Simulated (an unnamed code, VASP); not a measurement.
# Cross-check of MoSe2 between VASP and the unnamed code

One calculation is typed for both programs; each brings its own data sets. How far apart do they land? The cell is taken from a series of runs on this material, whose earlier steps may have relaxed, scaled, displaced or heated it; both programs get it as it stands.

Calculated with the unnamed code; plane waves, with VASP 6.6.1 beside it; PBE.

## (1) Set-up

The structure is hexagonal, space group P6_3/mmc (No. 194). Conventional cell: a = 3.320 Å, b = 3.320 Å, c = 15.126 Å, α = 90.00°, β = 90.00°, γ = 120.00°. Nearest to Mo lie 6 Se at 2.54 Å. Nearest to Se lie 3 Mo at 2.54 Å. Farther neighbours and most contacts between anions are not listed.

Coordinates:

```cif
data_structure
_symmetry_space_group_name_H-M 'P 1'
_symmetry_Int_Tables_number 1
_cell_length_a 3.3204
_cell_length_b 3.3204
_cell_length_c 15.1264
_cell_angle_alpha 90.000
_cell_angle_beta 90.000
_cell_angle_gamma 120.000
_cell_volume 144.43
loop_
_atom_site_label
_atom_site_type_symbol
_atom_site_fract_x
_atom_site_fract_y
_atom_site_fract_z
_atom_site_occupancy
Mo1 Mo 0.33333 0.66667 0.25000 1
Mo2 Mo 0.66667 0.33333 0.75000 1
Se3 Se 0.33333 0.66667 0.63968 1
Se4 Se 0.66667 0.33333 0.13968 1
Se5 Se 0.33333 0.66667 0.86032 1
Se6 Se 0.66667 0.33333 0.36032 1
```

## (2) the unnamed code: zone-centre phonons, PBE

The unnamed code runs on its PAW soft_1 files.

Second derivatives magnify differences that forces hide, and they need a tight electronic threshold.

The input, input.yaml:

```yaml
crystal:
  lattice:
    - [3.3204468077, 0.0, 0.0]
    - [-1.6602234039, 2.8755912874, 0.0]
    - [0.0, 0.0, 15.1263962717]
  atoms:
    - { symbol: Mo, position: [0.3333333333, 0.6666666667, 0.25] }
    - { symbol: Mo, position: [0.6666666667, 0.3333333333, 0.75] }
    - { symbol: Se, position: [0.3333333333, 0.6666666667, 0.6396807637] }
    - { symbol: Se, position: [0.6666666667, 0.3333333333, 0.1396807637] }
    - { symbol: Se, position: [0.3333333333, 0.6666666667, 0.8603192363] }
    - { symbol: Se, position: [0.6666666667, 0.3333333333, 0.3603192363] }
kpoints:
  mp_grid: { grid: [9, 9, 2] }
hamiltonian:
  xc: pbe
  pseudopotentials: { kind: paw, paw: { folder: soft_1 } }
scf:
  occupations: { method: fixed }
output:
  eigenvalues: true
phonons:
  method: fd
  supercell: [1, 1, 1]
  amplitude: 0.01
```

Started as:

```console
dft run input.yaml --threads 4 --pin off --max-ram 15360MiB --backend cpu --events-out ev --progress --plain --runs-dir out
```

Numbers of over 12 decimals in the logs are rounded to 6 here.

The program printed:

```text
Engine: dft, aarch64-unknown-linux-gnu
Pseudopotentials: kind: paw
Pseudopotential: Mo, paw, valence charge 14, recommended cutoff 420 eV (normal), soft_1/Mo.paw
Pseudopotential: Se, paw, valence charge 16, recommended cutoff 420 eV (normal), soft_1/Se.paw
Functional definition: PBE
  parameter kappa = 0.804
  parameter beta = 0.066725
  exchange = pbe_x(kappa = kappa, mu = beta*pi^2/3)
  correlation = pbe_c(beta = beta)
Crystal: 6 atoms, lattice volume = 144.431 Å³
Basis set: ecut = 420 eV, 2859 PW (Γ), exchange–correlation on 48×48×216 points (8 copies of the dense FFT grid, shifted against one another)
Bands: 56, of which v1, the nominal top of the filled ones, is band 46 counted from 1 (45 counted from 0)
Symmetry: 24 space group operations
k-points: 24 of 162
Non-local potential: Mo, projectors of the file, l = 0: 3, l = 1: 2, l = 2: 2, l = 3: 1
Non-local potential: Se, projectors of the file, l = 0: 2, l = 1: 2, l = 2: 3, l = 3: 1
PAW form: soft (Blöchl's): semilocal exchange-correlation on the pseudo side does not see the compensation charge
PAW one-centre angular grid: Mo, 590 points (default); XC on 64 Gauss nodes
PAW one-centre angular grid: Se, 590 points (default); XC on 64 Gauss nodes
Initial density: superposition of atomic densities (chi_scale 0.1, normalization cell, long waves kept (reshape's long-wave potential 0.16 eV rms))
Initial wavefunctions: pseudopotential atomic-orbital guess
Functional: x = pbe(κ = 0.804, μ = 0.219515), c = pbe(β = 0.066725)
SCF iter   1: F=—  HF=-31793.951365 eV  |F-HF|=—  |Δ(HF+E_count)|=         —  Δρ=3.83e-2  dr2=5.37e0  ethr=3.10e-3  ⟨swp⟩=5.0  Hψ=4205  notcnv=0  defer=155
preconditioner: auto → Resta (q_TF=auto, 2.531 Å⁻¹)  ε∞=5.7  [insulator: Δε(μ)=1.070 eV  Ē_g=8.556 eV  n_scr=54 (ndim 8)  ℏωp=18.5 eV  f_vac=0.183  ε∞_Penn≈5.7]
SCF iter   2: F=—  HF=-31792.968949 eV  |F-HF|=—  |Δ(HF+E_count)|=   9.82e-1  Δρ=2.35e-2  dr2=1.41e0  ethr=3.10e-3  ⟨swp⟩=2.0  Hψ=1881  notcnv=0  defer=112
SCF iter   3: F=—  HF=-31792.659932 eV  |F-HF|=—  |Δ(HF+E_count)|=   3.09e-1  Δρ=1.28e-2  dr2=7.29e-1  ethr=1.53e-3  ⟨swp⟩=2.5  Hψ=1997  notcnv=0  defer=107
SCF iter   4: F=—  HF=-31792.572230 eV  |F-HF|=—  |Δ(HF+E_count)|=   8.77e-2  Δρ=3.41e-3  dr2=2.77e-2  ethr=7.92e-4  ⟨swp⟩=2.0  Hψ=1605  notcnv=0  defer=178
SCF iter   5: F=—  HF=-31792.573606 eV  |F-HF|=—  |Δ(HF+E_count)|=   1.38e-3  Δρ=8.78e-4  dr2=4.25e-3  ethr=3.01e-5  ⟨swp⟩=2.0  Hψ=1824  notcnv=0  defer=189
SCF iter   6: F=—  HF=-31792.575408 eV  |F-HF|=—  |Δ(HF+E_count)|=   1.80e-3  Δρ=3.08e-4  dr2=2.20e-4  ethr=4.62e-6  ⟨swp⟩=2.2  Hψ=1781  notcnv=0  defer=190
SCF iter   7: F=—  HF=-31792.575540 eV  |F-HF|=—  |Δ(HF+E_count)|=   1.32e-4  Δρ=1.34e-4  dr2=4.09e-5  ethr=2.39e-7  ⟨swp⟩=2.1  Hψ=2384  notcnv=0  defer=146
SCF iter   8: F=—  HF=-31792.575621 eV  |F-HF|=—  |Δ(HF+E_count)|=   8.10e-5  Δρ=7.73e-5  dr2=9.24e-6  ethr=4.44e-8  ⟨swp⟩=2.1  Hψ=2355  notcnv=0  defer=50
SCF iter   9: F=—  HF=-31792.575647 eV  |F-HF|=—  |Δ(HF+E_count)|=   2.60e-5  Δρ=1.58e-5  dr2=3.25e-7  ethr=1.00e-8  ⟨swp⟩=2.5  Hψ=1795  notcnv=0  defer=48
SCF iter  10: F=—  HF=-31792.575640 eV  |F-HF|=—  |Δ(HF+E_count)|=   6.83e-6  Δρ=3.85e-6  dr2=2.17e-8  ethr=3.54e-10  ⟨swp⟩=2.8  Hψ=2336  notcnv=0  defer=48
[...]
SCF 1 converged in 12 iterations: F = -31792.575640 eV  dr2 = 5.81e-10
  greatest PAW one-centre occupation: 1.000 electrons in one spin orbital (limit 2), on the Se atom at site 4 (counted from 0), in its partial waves of l = 2
Symmetry: 1 space group operations
k-points: 82 of 162 (time reversal used)
Initial density: handed on by an earlier stage of this run
Initial wavefunctions: those handed on with the density
[...]
preconditioner: auto → Resta (q_TF=auto, 2.531 Å⁻¹)  ε∞=5.9  [insulator: Δε(μ)=1.429 eV  Ē_g=8.380 eV  n_scr=54 (ndim 8)  ℏωp=18.5 eV  f_vac=0.206  ε∞_Penn≈5.9]
[...]
SCF 2 converged in 9 iterations: F = -31792.574648 eV  dr2 = 9.85e-11
  greatest PAW one-centre occupation: 1.000 electrons in one spin orbital (limit 2), on the Se atom at site 5 (counted from 0), in its partial waves of l = 2
Symmetry: 2 space group operations
k-points: 50 of 162 (time reversal used)
[...]
preconditioner: auto → Resta (q_TF=auto, 2.531 Å⁻¹)  ε∞=5.9  [insulator: Δε(μ)=1.424 eV  Ē_g=8.384 eV  n_scr=54 (ndim 8)  ℏωp=18.5 eV  f_vac=0.206  ε∞_Penn≈5.9]
[...]
SCF iter  10: F=—  HF=-31792.575123 eV  |F-HF|=—  |Δ(HF+E_count)|=  5.46e-11  Δρ=4.51e-7  dr2=7.37e-10  ethr=1.21e-12  ⟨swp⟩=2.0  Hψ=4900  notcnv=0  defer=100
SCF iter  11: F=—  HF=-31792.575123 eV  |F-HF|=—  |Δ(HF+E_count)|=  3.64e-11  Δρ=2.31e-7  dr2=2.11e-10  ethr=1.00e-12  ⟨swp⟩=2.0  Hψ=3300  notcnv=0  defer=100
SCF iter  12: F=-31792.575123 eV  HF=-31792.575123 eV  |F-HF|=7.28e-12  |Δ(HF+E_count)|=  4.00e-11  Δρ=7.93e-8  dr2=2.00e-11  ethr=1.00e-12  ⟨swp⟩=4.0  Hψ=9724  notcnv=0
SCF 3 converged in 12 iterations: F = -31792.575123 eV  dr2 = 2.00e-11
  greatest PAW one-centre occupation: 1.000 electrons in one spin orbital (limit 2), on the Se atom at site 2 (counted from 0), in its partial waves of l = 2
iter 1 solved again at ethr=7.14e-11 eV; its pass at ethr=3.10e-3 eV (dr2=6.57e-8 eV) is discarded
SCF iter   1: F=—  HF=-31792.575113 eV  |F-HF|=—  |Δ(HF+E_count)|=         —  Δρ=1.11e-5  dr2=6.18e-8  ethr=7.14e-11  ⟨swp⟩=3.0  Hψ=11840  notcnv=0  defer=100
preconditioner: auto → Resta (q_TF=auto, 2.531 Å⁻¹)  ε∞=5.9  [insulator: Δε(μ)=1.426 eV  Ē_g=8.374 eV  n_scr=54 (ndim 8)  ℏωp=18.5 eV  f_vac=0.206  ε∞_Penn≈5.9]
SCF iter   2: F=—  HF=-31792.575139 eV  |F-HF|=—  |Δ(HF+E_count)|=   2.66e-5  Δρ=5.79e-6  dr2=1.54e-8  ethr=6.72e-11  ⟨swp⟩=2.0  Hψ=3454  notcnv=0  defer=100
SCF iter   3: F=—  HF=-31792.575139 eV  |F-HF|=—  |Δ(HF+E_count)|=   7.99e-9  Δρ=1.85e-6  dr2=5.86e-9  ethr=1.68e-11  ⟨swp⟩=2.0  Hψ=3550  notcnv=0  defer=100
SCF iter   4: F=—  HF=-31792.575139 eV  |F-HF|=—  |Δ(HF+E_count)|=  5.02e-10  Δρ=4.45e-7  dr2=3.96e-10  ethr=6.37e-12  ⟨swp⟩=2.2  Hψ=3537  notcnv=0  defer=100
SCF iter   5: F=—  HF=-31792.575139 eV  |F-HF|=—  |Δ(HF+E_count)|=  9.46e-11  Δρ=2.33e-7  dr2=1.61e-10  ethr=1.00e-12  ⟨swp⟩=5.0  Hψ=10259  notcnv=0
SCF iter   6: F=-31792.575139 eV  HF=-31792.575139 eV  |F-HF|=3.64e-12  |Δ(HF+E_count)|=  2.18e-11  Δρ=7.81e-8  dr2=1.97e-11  ethr=1.00e-12  ⟨swp⟩=4.4  Hψ=8505  notcnv=0
SCF 4 converged in 6 iterations: F = -31792.575139 eV  dr2 = 1.97e-11
SCF converged after 12 iterations
Free energy (F): -31792.575640 eV
Harris-Foulkes:  -31792.575640 eV  (|F-HF|=8.73e-11)
Internal energy: -31792.575640 eV  (E = F + TS)
E sigma→0 (E₀):  -31792.575640 eV
Fermi energy:    8.973984 eV
--- Per-component energies (eV) ---
  E_band       = -1909.641665
  E_kinetic    = 1285.888837
  E_local      = -16387.223448  (includes V_loc(G=0)·N_el)
  E_nonlocal   = -1119.689920
  E_hartree    = 8092.080937
  E_xc         = -693.065196
  E_vxc        = -801.237652  (∫ρ·V_xc dr)
  E_paw        = -14943.843054  (= ΣΔE_a)
  E_vpaw       = -1071.540835  (= ΣTr[D̂ρ^β])
  E_aug_tail   = -0.001365  (compensation charges beyond the density's cutoff)
  E_ewald      = -8026.722432
  E_smearing   = -0.000000  (= −TS)
  E_closure    = -0.000000  (closes the sum)
  Σ components = -31792.575640   (vs F -31792.575640, Δ=0.00e0)
--- Forces (eV/Å), atoms counted from 1 ---
  atom   1  Mo    -0.00000000    -0.00000000     0.00000000
  atom   2  Mo     0.00000000     0.00000000     0.00000000
  atom   3  Se    -0.00000000    -0.00000000    -0.00039379
  atom   4  Se     0.00000000     0.00000000    -0.00039379
  atom   5  Se    -0.00000000    -0.00000000     0.00039379
  atom   6  Se     0.00000000     0.00000000     0.00039379
  max |Σ_I F_I| component: 6.94e-18 eV/Å
--- Band table (eV; the first three rows and the last of 24) ---
  k-point 0: bands = [... 42 lower, 7.8037, 7.8037, 8.4952, 8.9438, 11.7765, 11.7765, 11.7837, 11.7837, ... 6 higher]
  k-point 1: bands = [... 42 lower, 7.8018, 7.8018, 8.7797, 8.7797, 11.7799, 11.7799, 11.7799, 11.7799, ... 6 higher]
  k-point 2: bands = [... 42 lower, 7.8681, 8.1837, 8.4809, 8.8109, 11.3078, 11.3592, 11.4360, 11.5127, ... 6 higher]
  k-point 23: bands = [... 42 lower, 6.8472, 6.8472, 8.9553, 8.9553, 10.4034, 10.4034, 11.5327, 11.5327, ... 6 higher]
--- Phonons: 3 displaced members + reference (amplitude 0.01 Å, Σ member SCF iterations 27) ---
  symmetry images taken by strict's conditions (phonons.symmetry_images: auto; settled by no image being taken that strict refuses)
  ASR residual: 1.332e-3 → 0.000e0 eV/Å²; symmetrization residual: 6.364e-4 eV/Å²
  largest component of a force at the reference: 3.9e-4 eV/Å
  ASR residual per site (eV/Å²): 1.33e-3 1.33e-3 6.20e-4 6.20e-4 6.20e-4 6.20e-4
  Γ frequencies (cm⁻¹): 0.00 0.00 0.00 5.08 5.08 7.65 162.18 162.18 162.23 162.23 234.79 234.82 277.06 277.06 277.08 277.08 342.39 343.19
  density of states and harmonic sums: on the 21×21×4 q-mesh, interpolated from the force constants of a 1×1×1 supercell (no non-analytic term)
  largest difference from the sums on the solved wave vectors: F 2.74e-1 eV, S 6.24e-4 and C_V 2.58e-4 eV/K
  zero-point energy: 0.216892 eV/cell   skipped modes (ω ≤ 0): 3   left out of the sums: 9.45e-5 of the cell's modes: C_V's classical limit lies that fraction below 3 k_B per atom; for a crystal, a wire or a layer, F and S can be off by more, and a phonons.interpolated_qmesh denser along its periods is the remedy for the sampling
```

The job ended after 30 s (4 threads of Arm Neoverse V2, shared host; peak memory 0.81 GiB).

The column dr2 measures how far the density is from self-consistency, as an energy; F and HF (Harris–Foulkes) agree once it is small.

(Continued in part 2 of 3.)

[Lines on the potential files, build, host, timing and source positions are cut from VASP's logs without a mark.]

[Logs are printed without paths, hosts, clocks, repeated set-up lines and the standing remarks that a program may print on its own settings, such as how far it seeks lower states.]

[Hosts, paths, dates, database ids (printed as entryN), source tags and the programs' standing remarks are cut or masked in the printed files.]

[VASP runs that did not converge can be left out without a line of their own.]
